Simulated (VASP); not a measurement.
# LuVO4 (I4_1/amd) in VASP: further runs, part 2 of 2

VASP 6.6.1. Earlier steps stand in the parts before.

## 3. Relaxation of shape and atoms at fixed volume, PBEsol (11.12 Å³/atom)

This run uses another cell than the first one, of 11.12 Å³/atom.

The input, INCAR:

```
SYSTEM = LuVO4
ALGO = Normal
EDIFF = 1E-7
EDIFFG = -0.01
ENCUT = 600
GGA = PS
GGA_COMPAT = .FALSE.
IBRION = 2
ISIF = 4
ISMEAR = 0
LASPH = .TRUE.
LCHARG = .FALSE.
LREAL = .FALSE.
LWAVE = .FALSE.
NELM = 120
NELMIN = 4
NSW = 50
PREC = Accurate
SIGMA = 0.02
```

The input, KPOINTS:

```
k-points
0
G
  6 6 6
  0 0 0
```

The input, POSCAR:

```
LuVO4
1.0
   -3.3462466444      3.3462466444      2.9779678853
    3.3462466444     -3.3462466444      2.9779678853
    3.3462466444      3.3462466444     -2.9779678853
Lu V O
2 2 8
Direct
    0.7500000000      0.2500000000      0.5000000000
    0.0000000000      0.0000000000      0.0000000000
    0.5000000000      0.5000000000      0.0000000000
    0.2500000000      0.7500000000      0.5000000000
    0.5127282895      0.3219306957      0.1907975938
    0.0719306957      0.3811331018      0.3092024062
    0.1311331018      0.3219306957      0.8092024062
    0.0719306957      0.7627282895      0.6907975938
    0.2372717105      0.9280693043      0.3092024062
    0.6780693043      0.4872717105      0.8092024062
    0.6188668982      0.9280693043      0.6907975938
    0.6780693043      0.8688668982      0.1907975938
```

Potentials or basis: VASP PAW PBE potentials, release 64 (Lu, V_sv, O).

Launch:

```
$ cat potpaw_PBE.64/Lu/POTCAR potpaw_PBE.64/V_sv/POTCAR potpaw_PBE.64/O/POTCAR > POTCAR
$ mpirun -np 1 vasp_std > vasp.out
```

OUTCAR:

```text
SYSTEM = LuVO4
   EDIFF = 1E-7
   EDIFFG = -0.01
   ENCUT = 600
   GGA = PS
   IBRION = 2
   ISIF = 4
   ISMEAR = 0
   LASPH = .TRUE.
   LREAL = .FALSE.
   NELM = 120
   NELMIN = 4
   NSW = 50
   PREC = Accurate

 ion  position               nearest neighbor table
   1  0.750  0.250  0.500-   7 2.11  12 2.11   5 2.11  10 2.11  11 2.30   6 2.30   9 2.30   8 2.30
                             4 2.98   4 2.98   2 3.66   2 3.66   2 3.66   2 3.66
   2  0.000  0.000  0.000-   6 2.11  11 2.11   8 2.11   9 2.11   7 2.30  12 2.30  10 2.30   5 2.30
                             3 2.98   3 2.98   1 3.66   1 3.66   1 3.66   1 3.66
   3  0.500  0.500  0.000-  10 1.66   5 1.66   7 1.66  12 1.66   2 2.98   2 2.98
   4  0.250  0.750  0.500-   9 1.66   8 1.66   6 1.66  11 1.66   1 2.98   1 2.98
   5  0.513  0.322  0.191-   3 1.66   1 2.11   2 2.30
   6  0.072  0.381  0.309-   4 1.66   2 2.11   1 2.30
   7  0.131  0.322  0.809-   3 1.66   1 2.11   2 2.30
   8  0.072  0.763  0.691-   4 1.66   2 2.11   1 2.30
   9  0.237  0.928  0.309-   4 1.66   2 2.11   1 2.30
  10  0.678  0.487  0.809-   3 1.66   1 2.11   2 2.30
  11  0.619  0.928  0.691-   4 1.66   2 2.11   1 2.30
  12  0.678  0.869  0.191-   3 1.66   1 2.11   2 2.30

  LATTYP: Found a body centered tetragonal cell.
 ALAT       =     6.6924932888
 C/A-ratio  =     0.8899427334

  Lattice vectors:

 A1 = (  -3.3462466444,   3.3462466444,   2.9779678853)
 A2 = (   3.3462466444,  -3.3462466444,   2.9779678853)
 A3 = (   3.3462466444,   3.3462466444,  -2.9779678853)

Analysis of symmetry for initial positions (statically):
=====================================================================
 Subroutine PRICEL returns:
 Original cell was already a primitive cell.

 Routine SETGRP: Setting up the symmetry group for a
 body centered tetragonal supercell.

 Subroutine GETGRP returns: Found 16 space group operations
 (whereof  8 operations were pure point group operations)
 out of a pool of 16 trial point group operations.

The static configuration has the point symmetry D_2d.
 The point group associated with its full space group is D_4h.

Analysis of symmetry for dynamics (positions and initial velocities):
=====================================================================
 Subroutine PRICEL returns:
 Original cell was already a primitive cell.

 Routine SETGRP: Setting up the symmetry group for a
 body centered tetragonal supercell.

 Subroutine GETGRP returns: Found 16 space group operations
 (whereof  8 operations were pure point group operations)
 out of a pool of 16 trial point group operations.

The dynamic configuration has the point symmetry D_2d.
 The point group associated with its full space group is D_4h.

 Subroutine INISYM returns: Found 16 space group operations
 (whereof  8 operations are pure point group operations),
 and found     1 'primitive' translations

----------------------------------------------------------------------------------------

                                     Primitive cell

  volume of cell :     133.3816

  direct lattice vectors                    reciprocal lattice vectors
    -3.346246644  3.346246644  2.977967885     0.000000000  0.149421143  0.167899729
     3.346246644 -3.346246644  2.977967885     0.149421143  0.000000000  0.167899729
[... 88 lines left out ...]
   number of dos      NEDOS =    301   number of ions     NIONS =     12
   total plane-waves  NPLWV = 110592
   dimension x,y,z NGX =    48 NGY =   48 NGZ =   48
   dimension x,y,z NGXF=    96 NGYF=   96 NGZF=   96
   ions per type =               2   2   8
   NGX,Y,Z   is equivalent  to a cutoff of  14.27, 14.27, 14.27 a.u.
   NGXF,Y,Z  is equivalent  to a cutoff of  28.54, 28.54, 28.54 a.u.
 SYSTEM =  LuVO4
   PREC   = accura    normal or accurate (medium, high low for compatibility)
   ISTART =      0    job   : 0-new  1-cont  2-samecut
   ICHARG =      2    charge: 1-file 2-atom 10-const
   ISPIN  =      1    spin polarized calculation?
   LNONCOLLINEAR =      F non collinear calculations
   LSORBIT =      F    spin-orbit coupling
   LASPH  =      T    aspherical Exc in radial PAW
   ENCUT  =  600.0 eV  44.10 Ry    6.64 a.u.  11.17 11.17 11.17*2*pi/ulx,y,z
   NELM   =    120;   NELMIN=  4; NELMDL= -5     # of ELM steps
   EDIFF  = 0.1E-06   stopping-criterion for ELM
   LREAL  =      F    real-space projection
   EDIFFG = -.1E-01   stopping-criterion for IOM
   NSW    =     50    number of steps for IOM
   IBRION =      2    ionic relax: 0-MD 1-quasi-New 2-CG
   NFREE  =      1    steps in history (QN), initial steepest desc. (CG)
   ISIF   =      4    stress and relaxation
   ISYM   =      2    0-nonsym 1-usesym 2-fastsym
   POTIM  = 0.5000    time-step for ionic-motion
   TEBEG  =    0.0;   TEEND  =   0.0 temperature during run
   PSTRESS=    0.0 pullay stress
   NELECT =     124.0000    total number of electrons
   NUPDOWN=      -1.0000    fix difference up-down
   EMIN   =  10.00;   EMAX   =-10.00  energy-range for DOS
   EFERMI =   0.00;   METHOD = LEGACY
   ISMEAR =     0;   SIGMA  =   0.02  broadening in eV -4-tet -1-fermi 0-gaus
   EFERMI_NEDOS =   21; number of points for ismear=-14 and -15
   IALGO  =     38    algorithm
   IMIX   =      4    mixing-type and parameters
     AMIX     =   0.40;   BMIX     =  1.00
     AMIX_MAG =   1.60;   BMIX_MAG =  1.00
  volume/ion in A,a.u.               =      11.12        75.01
  Fermi-wavevector in a.u.,A,eV,Ry     =   1.597779  3.019365 34.734290  2.552898
  Thomas-Fermi vector in A             =   2.695332
   LORBIT       =      0    0 simple, 1 ext, 2 COOP (PROOUT), +10 PAW based schemes
   GGA     = PS    functional components
   LHFCALC =     F    Hartree Fock is set to
   AEXX    =    0.0000 exact exchange contribution
   IVDW    =     0    specifies the selected vdW correction
   LEPSILON=     F    determine dielectric tensor
   LRPA    =     F    only Hartree local field effects (RPA)
 conjugate gradient relaxation of ions
 non-spin polarized calculation
 Gauss-broadening in eV      SIGMA  =   0.02
  energy-cutoff  :      600.00
  volume of cell :      133.38
 maximum number of plane-waves:      4472
 NGX is ok and might be reduce to    48
   NGX = 23   NGY = 23   NGZ = 23

--------------------------------------- Ionic step        1  -------------------------------------------

 number of electron     124.0000010 magnetization

 Free energy of the ion-electron system (eV)
  ---------------------------------------------------
  ext. energy  EPLUGINS =         0.00000000
  ---------------------------------------------------
  free energy    TOTEN  =      -105.63811192 eV

  energy without entropy =     -105.63811192  energy(sigma->0) =     -105.63811192

------------------------ aborting loop because EDIFF is reached ----------------------------------------

  FORCE on cell =-STRESS in cart. coord.  units (eV):
  Direction    XX          YY          ZZ          XY          YZ          ZX
  --------------------------------------------------------------------------------------
  -------------------------------------------------------------------------------------
  Total       23.0580972     23.0580972     24.1753770      0.0000000      0.0000000      0.0000000
  in kB      276.9734558    276.9734558    290.3942005      0.0000000      0.0000000      0.0000000
  external PRESSURE =     281.4470373 kB  Pullay stress =       0.0000000 kB
[... 263 lines left out ...]
--------------------------------------- Ionic step        7  -------------------------------------------

 number of electron     124.0000013 magnetization

 Free energy of the ion-electron system (eV)
  ---------------------------------------------------
  ext. energy  EPLUGINS =         0.00000000
  ---------------------------------------------------
  free energy    TOTEN  =      -105.66157862 eV

  energy without entropy =     -105.66157862  energy(sigma->0) =     -105.66157862

 E-fermi :   2.1800     XC(G=0): -11.7630

 val. band max:        2.0861565293   @ k =  -0.1667  -0.1667   0.1667
 cond. band min:       5.0083589551   @ k =   0.0000   0.0000   0.0000
 fundamental gap:      2.9222024258
 Fermi energy:         2.1799799999

 k-point     1 :       0.0000    0.0000    0.0000
  band No.  band energies     occupation
      1     -61.1372      2.00000
      2     -61.1355      2.00000
      3     -50.2189      2.00000
      4     -50.2045      2.00000
      5     -35.4836      2.00000
      6     -35.4829      2.00000
[... 1837 lines left out ...]
     73      10.2660      0.00000
     74      10.8278      0.00000

 [... further k-points ...]

------------------------ aborting loop because EDIFF is reached ----------------------------------------

  FORCE on cell =-STRESS in cart. coord.  units (eV):
  Direction    XX          YY          ZZ          XY          YZ          ZX
  --------------------------------------------------------------------------------------
  -------------------------------------------------------------------------------------
  Total       22.2706662     22.2706662     22.2679835      0.0000000      0.0000000      0.0000000
  in kB      267.5148482    267.5148482    267.4826233      0.0000000      0.0000000      0.0000000
  external PRESSURE =     267.5041066 kB  Pullay stress =       0.0000000 kB
[... 27 lines left out ...]
  FREE ENERGIE OF THE ION-ELECTRON SYSTEM (eV)
  ---------------------------------------------------
  free  energy   TOTEN  =      -105.6615786169 eV

  energy  without entropy=     -105.6615786169  energy(sigma->0) =     -105.66157862

 reached required accuracy - stopping structural energy minimisation
```

Wall time 49 min (1 thread of AMD EPYC 9755, shared host); peak memory 0.51 GiB.

Results:

- Free energy: -105.6616 eV
- Energy gained by relaxing: 2.0 meV/atom
- Ionic steps: 7
- Pressure after relaxing: 26.8 GPa
- Largest force after relaxing: 0.004 eV/Å
- Band gap on the k mesh: 2.92 eV (least direct gap 2.93 eV)

Forces in eV/Å, atoms in the order of the input:
```
Lu   0.000  0.000  0.000
Lu   0.000  0.000  0.000
V    0.000  0.000  0.000
V    0.000  0.000  0.000
O    0.000  0.000 -0.004
O    0.000  0.000 -0.004
O    0.000  0.000 -0.004
O    0.000  0.000 -0.004
O    0.000  0.000  0.004
O    0.000  0.000  0.004
O    0.000  0.000  0.004
O    0.000  0.000  0.004
```

Step by step:
```tsv
step	energy change (eV)	largest force (eV/Å)	pressure (GPa)	volume (Å³)
1	0.0000	0.6111	28.14	133.38
2	0.0796	1.2445	24.16	133.38
3	-0.0234	0.0104	26.73	133.38
4	-0.0234	0.0172	26.73	133.38
5	-0.0234	0.0228	26.88	133.38
6	-0.0234	0.0112	26.70	133.38
7	-0.0235	0.0041	26.75	133.38
```

Final structure:
```xyz
12
Lattice="-3.3441 3.3441 2.9818 3.3441 -3.3441 2.9818 3.3441 3.3441 -2.9818" Properties=species:S:1:pos:R:3 pbc="T T T"
Lu    0.0000    3.3441    1.4909
Lu    0.0000    0.0000    0.0000
V     0.0000    0.0000    2.9818
V     3.3441    0.0000    1.4909
O     0.0000    1.2831    1.9137
O     2.0610    0.0000    0.4228
O     3.3441    2.0610   -1.0681
O     4.6272    0.0000    0.4228
O     3.3441   -1.2831    2.5590
O     2.0610    3.3441    1.0681
O     3.3441    1.2831    2.5590
O     1.2831    0.0000    4.0499
```

Caveat: the PAW data sets were made with another functional, which shifts forces and pressure a little; spin-orbit coupling is left out, which moves the levels of the heavy elements. A k mesh can miss the band edges.
